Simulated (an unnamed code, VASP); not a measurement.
## InS: VASP beside the unnamed code

Aim: how closely do two programs agree when they are given the same cell, functional and k mesh? The structure shown is the start of the unnamed-code relaxation below; VASP solves that cell, so the two are compared at the walk's first step.

Method: plane waves, with VASP 6.6.1 beside it; LDA, in the unnamed code.

### Step 1. The starting structure

The cell holds 4 atoms: 2 In and 2 S. Cell: a = 3.889 Å, b = 3.889 Å, c = 33.659 Å, α = 90.0°, β = 90.0°, γ = 60.0°. Vacuum lies along c. The height across the vacuum is the one that the program set for its solve, not the one typed.

### Step 2. The unnamed code: relaxation, LDA

The unnamed code runs on its default PAW (the set named soft_2) files.

The two programs are compared at the cell with which this relaxation starts, whose forces are those of its first step.

input.yaml

```yaml
crystal:
  lattice:
    - [3.8894005705, -2.9e-09, 0.0]
    - [1.9447002878, 3.3683196981, 0.0]
    - [0.0, 0.0, 20.56739631]
  atoms:
    - { symbol: In, position: [0.6666666667, 0.6666666667, 0.56392366] }
    - { symbol: In, position: [0.6666666667, 0.6666666667, 0.43607634] }
    - { symbol: S, position: [0.0, 0.0, 0.6198394] }
    - { symbol: S, position: [0.3333333333, 0.3333333333, 0.3801606] }
  periodic: [true, true, false]
kpoints:
  mp_grid: { grid: [7, 7, 1] }
scf:
  occupations: { method: fermi_dirac, width: 0.05 }
hamiltonian:
  xc: lda
output:
  forces: true
  stress: true
relax:
  f_tol: 0.02
  max_steps: 50
  cell: {}
```

Started as:

```bash
dft run input.yaml --threads 1 --pin off --max-ram 4096MiB --backend cpu --events-out ev --progress --plain --runs-dir out
```

Numbers of over 12 decimals in the logs are rounded to 6 here.

Log:

```text
Warning: crystal.periodic: the lattice vector that does not repeat stood 0.000° off the slab's normal, 20.567 Å along it as the deck builds it. The run solves the slab on a vector along the normal, 33.659 Å long, with every atom where it was (on the deck's vector they left 15.64 Å outside them, and the widest stretch free of ions among them is 2.63 Å). A fractional position that the run reports is one of the run's ce [...]
crystal.periodic: the lattice vector that does not repeat stood 0.000° off the slab's normal, 20.567 Å along it as the deck builds it. The run solves the slab on a vector along the normal, 33.659 Å long, with every atom where it was (on the deck's vector they left 15.64 Å outside them, and the widest stretch free of ions among them is 2.63 Å). A fractional position that the run reports is one of the run's cell, which [...]
Engine: dft, aarch64-unknown-linux-gnu
Pseudopotentials: kind: paw
Pseudopotential: In, paw, valence charge 13, recommended cutoff 420 eV (normal), In.paw
Pseudopotential: S, paw, valence charge 6, recommended cutoff 420 eV (normal), S.paw
Functional definition: SPW92
  exchange = slater_x
  correlation = pw_c
Crystal: 4 atoms, lattice volume = 440.960 Å³
Basis set: ecut = 420 eV, 8729 PW (Γ)
Bands: 23, of which v1, the nominal top of the filled ones, is band 19 counted from 1 (18 counted from 0)
Symmetry: 12 space group operations
Space group: P-3m1 (ITA 164), of the structure as read, at distance tolerance 7.6e-5 Å
k-points: 8 of 49
Non-local potential: In, projectors of the file, l = 0: 2, l = 1: 2, l = 2: 2, l = 3: 2
Non-local potential: S, projectors of the file, l = 0: 2, l = 1: 2, l = 2: 2
PAW form: soft (Blöchl's): semilocal exchange-correlation on the pseudo side does not see the compensation charge
PAW frozen core: In, regenerated for the run's functional, and the local potential with it (the file was generated under x = pbe(κ = 0.804, μ = 0.219515), c = pbe(β = 0.066725))
PAW frozen core: S, regenerated for the run's functional, and the local potential with it (the file was generated under x = pbe(κ = 0.804, μ = 0.219515), c = pbe(β = 0.066725))
PAW one-centre angular grid: In, 590 points (default); XC on 64 Gauss nodes
PAW one-centre angular grid: S, 110 points (default); XC on 64 Gauss nodes
Initial density: superposition of atomic densities (neutral atoms: chi_scale 0, normalization atom), corrected by the library's trained network
Initial wavefunctions: pseudopotential atomic-orbital guess
Functional: x = slater, c = lda
SCF iter   1: F=—  HF=-12655.279899 eV  |F-HF|=—  |Δ(HF+E_count)|=         —  Δρ=4.23e-3  dr2=1.03e-1  ethr=1.77e-3  ⟨swp⟩=12.6  Hψ=1348  notcnv=0
[...]
Crystal: 4 atoms, lattice volume = 425.559 Å³
iter 1 solved again at ethr=1.36e-5 eV; its pass at ethr=3.10e-3 eV (dr2=5.18e-3 eV) is discarded
SCF iter   1: F=—  HF=-12655.322923 eV  |F-HF|=—  |Δ(HF+E_count)|=         —  Δρ=1.47e-3  dr2=5.89e-3  ethr=1.36e-5  ⟨swp⟩=3.1  Hψ=1564  notcnv=0
preconditioner: auto → Resta (q_TF=auto, 1.824 Å⁻¹)  ε∞=1.7  [insulator: Δε(μ)=1.768 eV  Ē_g=13.368 eV  σ=0.050 eV  W_gap=1.00  n_scr=18 (ndim 8)  ℏωp=11.1 eV  f_vac=0.738  D(μ)=0.00/eV (n_scr^D=0)  ε∞_Penn≈1.7  vacuum switching on, ρ_ref=1.3e-2 e/Å³]
SCF iter   2: F=—  HF=-12655.321739 eV  |F-HF|=—  |Δ(HF+E_count)|=   1.18e-3  Δρ=6.52e-4  dr2=1.62e-3  ethr=1.36e-5  ⟨swp⟩=2.6  Hψ=375  notcnv=0
SCF iter   3: F=—  HF=-12655.321517 eV  |F-HF|=—  |Δ(HF+E_count)|=   2.23e-4  Δρ=3.80e-4  dr2=6.27e-4  ethr=4.27e-6  ⟨swp⟩=3.1  Hψ=346  notcnv=0
SCF iter   4: F=—  HF=-12655.321412 eV  |F-HF|=—  |Δ(HF+E_count)|=   1.05e-4  Δρ=4.66e-5  dr2=8.25e-6  ethr=1.65e-6  ⟨swp⟩=2.5  Hψ=278  notcnv=0
SCF iter   5: F=—  HF=-12655.321410 eV  |F-HF|=—  |Δ(HF+E_count)|=   1.69e-6  Δρ=1.80e-5  dr2=9.26e-7  ethr=2.17e-8  ⟨swp⟩=3.1  Hψ=432  notcnv=0
SCF iter   6: F=-12655.321410 eV  HF=-12655.321410 eV  |F-HF|=7.12e-8  |Δ(HF+E_count)|=   1.09e-7  Δρ=5.31e-6  dr2=8.95e-8  ethr=1.05e-9  ⟨swp⟩=6.5  Hψ=944  notcnv=0
SCF 3 converged in 6 iterations: F = -12655.321410 eV  dr2 = 8.95e-8
relax step   3: F+E_penalty+E_count = -12655.32140977 eV  Δ(F+E_penalty+E_count) = -3.557e-2 eV  max|allowed force component| = 1.736e-1 eV/Å  Δτ_max = 0.0481 Å  P = -0.134 N/m  Ω = 425.559 Å³  energy of the carried Pulay correction = +5.492e-4 eV  fix = [c, alpha, beta]  reactions: c -0.000 N/m  (6 SCF iters, dr2 threshold 4.00e-7 eV, accepted)
[...]
relax step   4: F+E_penalty+E_count = -12655.32347956 eV  Δ(F+E_penalty+E_count) = -2.070e-3 eV  max|allowed force component| = 5.806e-2 eV/Å  Δτ_max = 0.0105 Å  P = -0.104 N/m  Ω = 422.615 Å³  energy of the carried Pulay correction = +6.564e-4 eV  fix = [c, alpha, beta]  reactions: c -0.000 N/m  (5 SCF iters, dr2 threshold 4.00e-7 eV, accepted)
[...]
relax step   5: F+E_penalty+E_count = -12655.32415327 eV  Δ(F+E_penalty+E_count) = -6.737e-4 eV  max|allowed force component| = 9.590e-3 eV/Å  Δτ_max = 0.0162 Å  P = +0.024 N/m  Ω = 423.201 Å³  energy of the carried Pulay correction = +6.350e-4 eV  fix = [c, alpha, beta]  reactions: c +0.000 N/m  (5 SCF iters, dr2 threshold 2.11e-7 eV, accepted)
[...]
relax step   6: F+E_penalty+E_count = -12655.32352763 eV  Δ(F+E_penalty+E_count) = +6.256e-4 eV  max|allowed force component| = 9.862e-3 eV/Å  Δτ_max = 0.0000 Å  P = +0.024 N/m  Ω = 423.201 Å³  fix = [c, alpha, beta]  reactions: c +0.000 N/m  stress off target by 2.36e-2 N/m on what of the cell is left free  SCF on the basis re-selected at this cell (its energy is not comparable with the rows above)  (6 SCF iters)
basis re-selected at this cell: Δ(F+E_penalty+E_count) = +6.256e-4 eV, ΔP = -0.000 N/m vs the last step (what re-selecting the basis moved, of the pressure what is left beyond the Pulay correction that the steps carried, after the strain that the cell walked since its last selection, with what the two solves' SCF thresholds leave and, on support functions, any second-order correction that the steps lacked; it is no m [...]
SCF converged after 6 iterations
Free energy (F): -12655.323528 eV
Harris-Foulkes:  -12655.323528 eV  (|F-HF|=6.18e-11)
Internal energy: -12655.323528 eV  (E = F + TS)
E sigma→0 (E₀):  -12655.323528 eV
Fermi energy:    -5.588132 eV
--- Per-component energies (eV) ---
  E_band       = -604.269489
  E_kinetic    = 702.190879
  E_local      = -67515.113581  (includes V_loc(G=0)·N_el)
  E_nonlocal   = 800.432747
  E_hartree    = 33202.352402
  E_xc         = -618.628704
  E_vxc        = -376.510469  (∫ρ·V_xc dr)
  E_paw        = -9169.960729  (= ΣΔE_a)
  E_vpaw       = -619.974251  (= ΣTr[D̂ρ^β])
  E_aug_tail   = 0.000055  (compensation charges beyond the density's cutoff)
  E_ewald      = 29942.527937
  E_core_change = 0.875468  (= ΣΔE_core)
  E_smearing   = -0.000000  (= −TS)
  E_closure    = -0.000000  (closes the sum)
  Σ components = -12655.323528   (vs F -12655.323528, Δ=0.00e0)
--- Forces (eV/Å), atoms counted from 1 ---
  atom   1  In    -0.00000000     0.00000000     0.00606040
  atom   2  In    -0.00000000    -0.00000000    -0.00606040
  atom   3  S     -0.00000000    -0.00000000     0.00986233
  atom   4  S      0.00000000     0.00000000    -0.00986233
  max |Σ_I F_I| component: 2.78e-17 eV/Å
--- 2D stress c σ (N/m, compression-positive) ---
        0.023596      -0.000000      -0.000000
       -0.000000       0.023596      -0.000000
       -0.000000      -0.000000       0.000000
  P = ½ c Tr σ = 0.0236 N/m
--- Relaxed structure (5 steps of the walk, 5 accepted, 1 SCFs on fresh bases) ---
  F+E_penalty+E_count = -12655.32352763 eV   max|allowed force component| = 9.862e-3 eV/Å   (the final SCF, on the basis selected at the relaxed cell)
  cell:  # Å, volume = 423.2006 Å³
    - [3.810275, -2.862793316983916e-9, 0]
    - [1.905137, 3.299795, 0]
    - [0, 0, 33.659138]
  atoms:
    - { symbol: In, position: [0.666667, 0.666667, 0.346219] }
    - { symbol: In, position: [0.666667, 0.666667, 0.264830] }
    - { symbol: S, position: [-1.7583297944354906e-17, -2.174050564542679e-17, 0.381251] }
    - { symbol: S, position: [0.333333, 0.333333, 0.229799] }
```

The job ended after 26 s (1 thread of Arm Neoverse V2, shared host; peak memory 0.49 GiB).

Reading the cycles: dr2 is the Hartree energy of the density residual (eV), the measure of convergence; HF is the Harris–Foulkes estimate of the energy, which meets the free energy F at convergence.

### Step 3. VASP: single point, LDA, start cell

The same cell, functional (in two slightly different forms), mesh and smearing now go to VASP, with its own data sets.

Lines of VASP's logs that name or quote its potential files are left out.

INCAR

```
SYSTEM = InS
PREC = Accurate
ENCUT = 400
EDIFF = 1E-06
NELM = 120
ISMEAR = -1
SIGMA = 0.05
LREAL = .FALSE.
ALGO = Normal
GGA = CA
NBANDS = 25
LORBIT = 11
LWAVE = .FALSE.
LCHARG = .FALSE.
ISIF = 2
LDIPOL = .TRUE.
IDIPOL = 3
DIPOL = 0.5 0.5 0.306
LVHAR = .TRUE.
LASPH = .TRUE.
GGA_COMPAT = .FALSE.
EFERMI = MIDGAP
NELMDL = -8
```

POSCAR

```
InS
1.0
    3.8894010000      0.0000000000      0.0000000000
    1.9447000000      3.3683200000      0.0000000000
    0.0000000000      0.0000000000     33.6591380000
In S
2 2
Direct
    0.6666668513      0.6666664687      0.3445852060
    0.6666668513      0.6666664687      0.2664641917
    0.0000000000      0.0000000000      0.3787525099
    0.3333332971      0.3333332344      0.2322969174
```

KPOINTS

```
Automatic mesh
0
Gamma
7 7 1
0 0 0
```

Potentials, in the order of the species: In_d and S (LDA family, release 64).

Started as:

```bash
mpirun -np 1 vasp_std
```

Log:

```text
[banner, memory and clock lines left out]
running    1 mpi-ranks, on    1 nodes
 distrk:  each k-point on    1 cores,    1 groups
 distr:  one band on    1 cores,    1 groups

 POSCAR found type information on POSCAR InS
 POSCAR found :  2 types and       4 ions
 LDA part: xc-table for (Slater(with rela. corr.)+CA(PZ))
 , standard interpolation
 POSCAR, INCAR and KPOINTS ok, starting setup
 FFT: planning ... GRIDC
 FFT: planning ... GRID_SOFT
 FFT: planning ... GRID
 WAVECAR not read
 entering main loop
       N       E                     dE             d eps       ncg     rms          rms(c)
DAV:   1     0.286657594944E+03    0.28666E+03   -0.13536E+04   456   0.969E+02
DAV:   2     0.159384288341E+02   -0.27072E+03   -0.26787E+03   496   0.282E+02
DAV:   3    -0.175440575002E+02   -0.33482E+02   -0.33297E+02   520   0.124E+02
DAV:   4    -0.184867456389E+02   -0.94269E+00   -0.94144E+00   510   0.264E+01
DAV:   5    -0.185217908167E+02   -0.35045E-01   -0.35042E-01   623   0.444E+00
DAV:   6    -0.185225993436E+02   -0.80853E-03   -0.80852E-03   608   0.594E-01
DAV:   7    -0.185226279589E+02   -0.28615E-04   -0.28615E-04   640   0.105E-01
DAV:   8    -0.185226287053E+02   -0.74633E-06   -0.74646E-06   640   0.177E-02    0.950E+00
DAV:   9    -0.177306415031E+02    0.79199E+00   -0.17793E+00   555   0.210E+01    0.643E+00
DAV:  10    -0.176908325842E+02    0.39809E-01   -0.71495E-01   553   0.574E+00    0.131E+00
DAV:  11    -0.176780141089E+02    0.12818E-01   -0.87053E-02   627   0.333E+00    0.120E+00
DAV:  12    -0.176776986184E+02    0.31549E-03   -0.88526E-03   487   0.490E-01    0.503E-01
DAV:  13    -0.176774428097E+02    0.25581E-03   -0.16350E-03   679   0.455E-01    0.244E-01
DAV:  14    -0.176775118319E+02   -0.69022E-04   -0.45785E-04   606   0.175E-01    0.445E-02
[...]
DAV:  18    -0.176776566553E+02   -0.47248E-04   -0.53998E-06   400   0.156E-02    0.779E-03
DAV:  19    -0.176776895620E+02   -0.32907E-04   -0.18383E-06   420   0.789E-03    0.652E-03
DAV:  20    -0.176777006864E+02   -0.11124E-04   -0.59600E-07   391   0.431E-03    0.605E-03
DAV:  21    -0.176777128280E+02   -0.12142E-04   -0.93060E-07   383   0.559E-03    0.315E-03
DAV:  22    -0.176777157102E+02   -0.28822E-05   -0.11055E-07   405   0.176E-03    0.190E-03
DAV:  23    -0.176777175360E+02   -0.18258E-05   -0.24798E-08   349   0.125E-03    0.116E-03
DAV:  24    -0.176777197218E+02   -0.21859E-05   -0.92296E-08   361   0.159E-03    0.111E-03
DAV:  25    -0.176777204361E+02   -0.71425E-06   -0.13745E-08   332   0.867E-04
   1 F= -.17677720E+02 E0= -.17677720E+02  d E =-.297239E-07
```

Parts of OUTCAR (step 3):

```text
ion  position               nearest neighbor table
   1  0.667  0.667  0.345-   3 2.52   3 2.52   3 2.52   2 2.63
   2  0.667  0.667  0.266-   4 2.52   4 2.52   4 2.52   1 2.63
   3  0.000  0.000  0.379-   1 2.52   1 2.52   1 2.52
   4  0.333  0.333  0.232-   2 2.52   2 2.52   2 2.52

  LATTYP: Found a hexagonal cell.
 ALAT       =     3.8894006881
 C/A-ratio  =     8.6540679913

 Subroutine GETGRP returns: Found 12 space group operations
 (whereof  6 operations were pure point group operations)

The static configuration has the point symmetry C_3v.
 The point group associated with its full space group is D_3d.

 Found      8 irreducible k-points:

   k-points           NKPTS =      8   k-points in BZ     NKDIM =      8   number of bands    NBANDS=     25

   dimension x,y,z NGX =    28 NGY =   28 NGZ =  224
   dimension x,y,z NGXF=    56 NGYF=   56 NGZF=  448

   ENCUT  =  400.0 eV  29.40 Ry    5.42 a.u.   6.34  6.34 54.89*2*pi/ulx,y,z

   NELECT =      38.0000    total number of electrons

 k-points in reciprocal lattice and weights: Automatic mesh
   0.00000000  0.00000000  0.00000000       0.020
   0.14285714 -0.00000000  0.00000000       0.122
   0.28571429 -0.00000000  0.00000000       0.122
   0.42857143  0.00000000  0.00000000       0.122
   0.28571429  0.14285714  0.00000000       0.122
   0.42857143  0.14285714  0.00000000       0.245
  -0.42857143  0.14285714  0.00000000       0.122
  -0.42857143  0.28571429  0.00000000       0.122

 dipolmoment           0.000000      0.000000     -0.000009 electrons x Angstroem

 average (electrostatic) potential at core
       1-103.9098       2-103.9098       3 -95.1359       4 -95.1359

 E-fermi :  -3.1816

 k-point     1 :       0.0000    0.0000    0.0000
  band No.  band energies     occupation
    ...
     15      -4.9399      2.00000
     16      -4.9399      2.00000
     17      -4.8553      2.00000
     18      -4.8553      2.00000
     19      -4.1082      2.00000
     20      -2.4488      0.00000
     21      -1.0298      0.00000
     22       1.1252      0.00000
     23       1.1252      0.00000
     24       2.0219      0.00000
    ...

 k-point     2 :       0.1429   -0.0000    0.0000
  band No.  band energies     occupation
    ...
     15      -5.8359      2.00000
     16      -5.6516      2.00000
     17      -5.1766      2.00000
     18      -5.0531      2.00000
     19      -4.0207      2.00000
     20      -1.6395      0.00000
     21      -0.2279      0.00000
     22       0.1790      0.00000
     23       1.3160      0.00000
     24       1.7821      0.00000
    ...

 k-point     3 :       0.2857   -0.0000    0.0000
  band No.  band energies     occupation
    ...
     15      -6.8181      2.00000
     16      -5.9866      2.00000
     17      -5.6392      2.00000
     18      -5.4514      2.00000
     19      -4.1940      2.00000
     20      -1.4114      0.00000
     21      -0.6216      0.00000
     22      -0.1236      0.00000
     23       1.4974      0.00000
     24       2.2293      0.00000
    ...

  Total       -1.5770269     -1.5770268      1.8569135      0.0000002     -0.0000000      0.0000000
  in kB       -5.7299473     -5.7299470      6.7468834      0.0000009     -0.0000000      0.0000000
  external PRESSURE =      -1.5710036 kB  Pullay stress =       0.0000000 kB

  energy-cutoff  :      400.00
  volume of cell :      440.96
      direct lattice vectors                 reciprocal lattice vectors
     3.889401000  0.000000000  0.000000000     0.257109000 -0.148441915  0.000000000
     1.944700000  3.368320000  0.000000000     0.000000000  0.296883907  0.000000000
     0.000000000  0.000000000 33.659138000     0.000000000  0.000000000  0.029709614

 POSITION                                       TOTAL-FORCE (eV/Angst)
 -----------------------------------------------------------------------------------
      3.88940      2.24555     11.59844        -0.000000     -0.000000      0.868393
      3.88940      2.24555      8.96896         0.000000      0.000000     -0.868393
      0.00000      0.00000     12.74848         0.000000      0.000000     -0.077266
      1.94470      1.12277      7.81891        -0.000000      0.000000      0.077266
 -----------------------------------------------------------------------------------
    total drift:                               -0.000095      0.000682     -0.001528

  FREE ENERGIE OF THE ION-ELECTRON SYSTEM (eV)
  ---------------------------------------------------
  free  energy   TOTEN  =       -17.6777204361 eV

  energy  without entropy=      -17.6777204064  energy(sigma->0) =      -17.67772042

 vacuum level on the upper side and lower side of the slab         2.451         2.452

 total charge
# of ion       s       p       d       tot
------------------------------------------
    1        0.865   0.731   9.897  11.494
    2        0.865   0.731   9.897  11.494
    3        1.349   2.338   0.000   3.688
    4        1.349   2.338   0.000   3.688
--------------------------------------------------
tot          4.429   6.140  19.795  30.363

[... 3 further parts left out ...]
```

### Step 4. Differences

Known differences besides the potentials themselves: the two LDA forms differ slightly; the unnamed code cuts the interaction across the vacuum, VASP repeats the sheet with a dipole correction (LDIPOL); the cutoff is 420 eV in the unnamed code and 400 eV in VASP; VASP's log shows a relativistic correction to its local exchange, the unnamed code's none. Total energies have different zeros and are not compared.

Forces (eV/Å; atoms numbered as in POSCAR):

| atom | unnamed code x, y, z | VASP x, y, z |
| --- | --- | --- |
| In1 | 0.000, 0.000, 0.859 | 0.000, 0.000, 0.868 |
| In2 | 0.000, 0.000, -0.859 | 0.000, 0.000, -0.868 |
| S3 | 0.000, 0.000, -0.089 | 0.000, 0.000, -0.077 |
| S4 | 0.000, 0.000, 0.089 | 0.000, 0.000, 0.077 |

The forces differ by 6.3 meV/Å r.m.s., which is 1.8 % of the r.m.s. force of 0.356 eV/Å (both taken over all components). Where the cell holds vacuum, a pressure given here is an average over it and none of the material.

### Step 5. Summary of results

```yaml
r_m_s_force_difference_single_point_lda_start_cell: 1.8 % of the r.m.s. force
```

What this shows: The r.m.s. force difference is 1.8 % of the r.m.s. force (single point, LDA, start cell), within the 3 % picked in this series as the mark of a large difference. How closely two codes agree says nothing of how well the functional describes the real material.

[Lines on the potential files, build, host, timing and source positions are cut from VASP's logs without a mark.]

[Logs are printed without paths, hosts, clocks, repeated set-up lines and the standing remarks that a program may print on its own settings, such as how far it seeks lower states.]

[Hosts, paths, dates, database ids (printed as entryN), source tags and the programs' standing remarks are cut or masked in the printed files.]

[VASP runs that did not converge can be left out without a line of their own.]
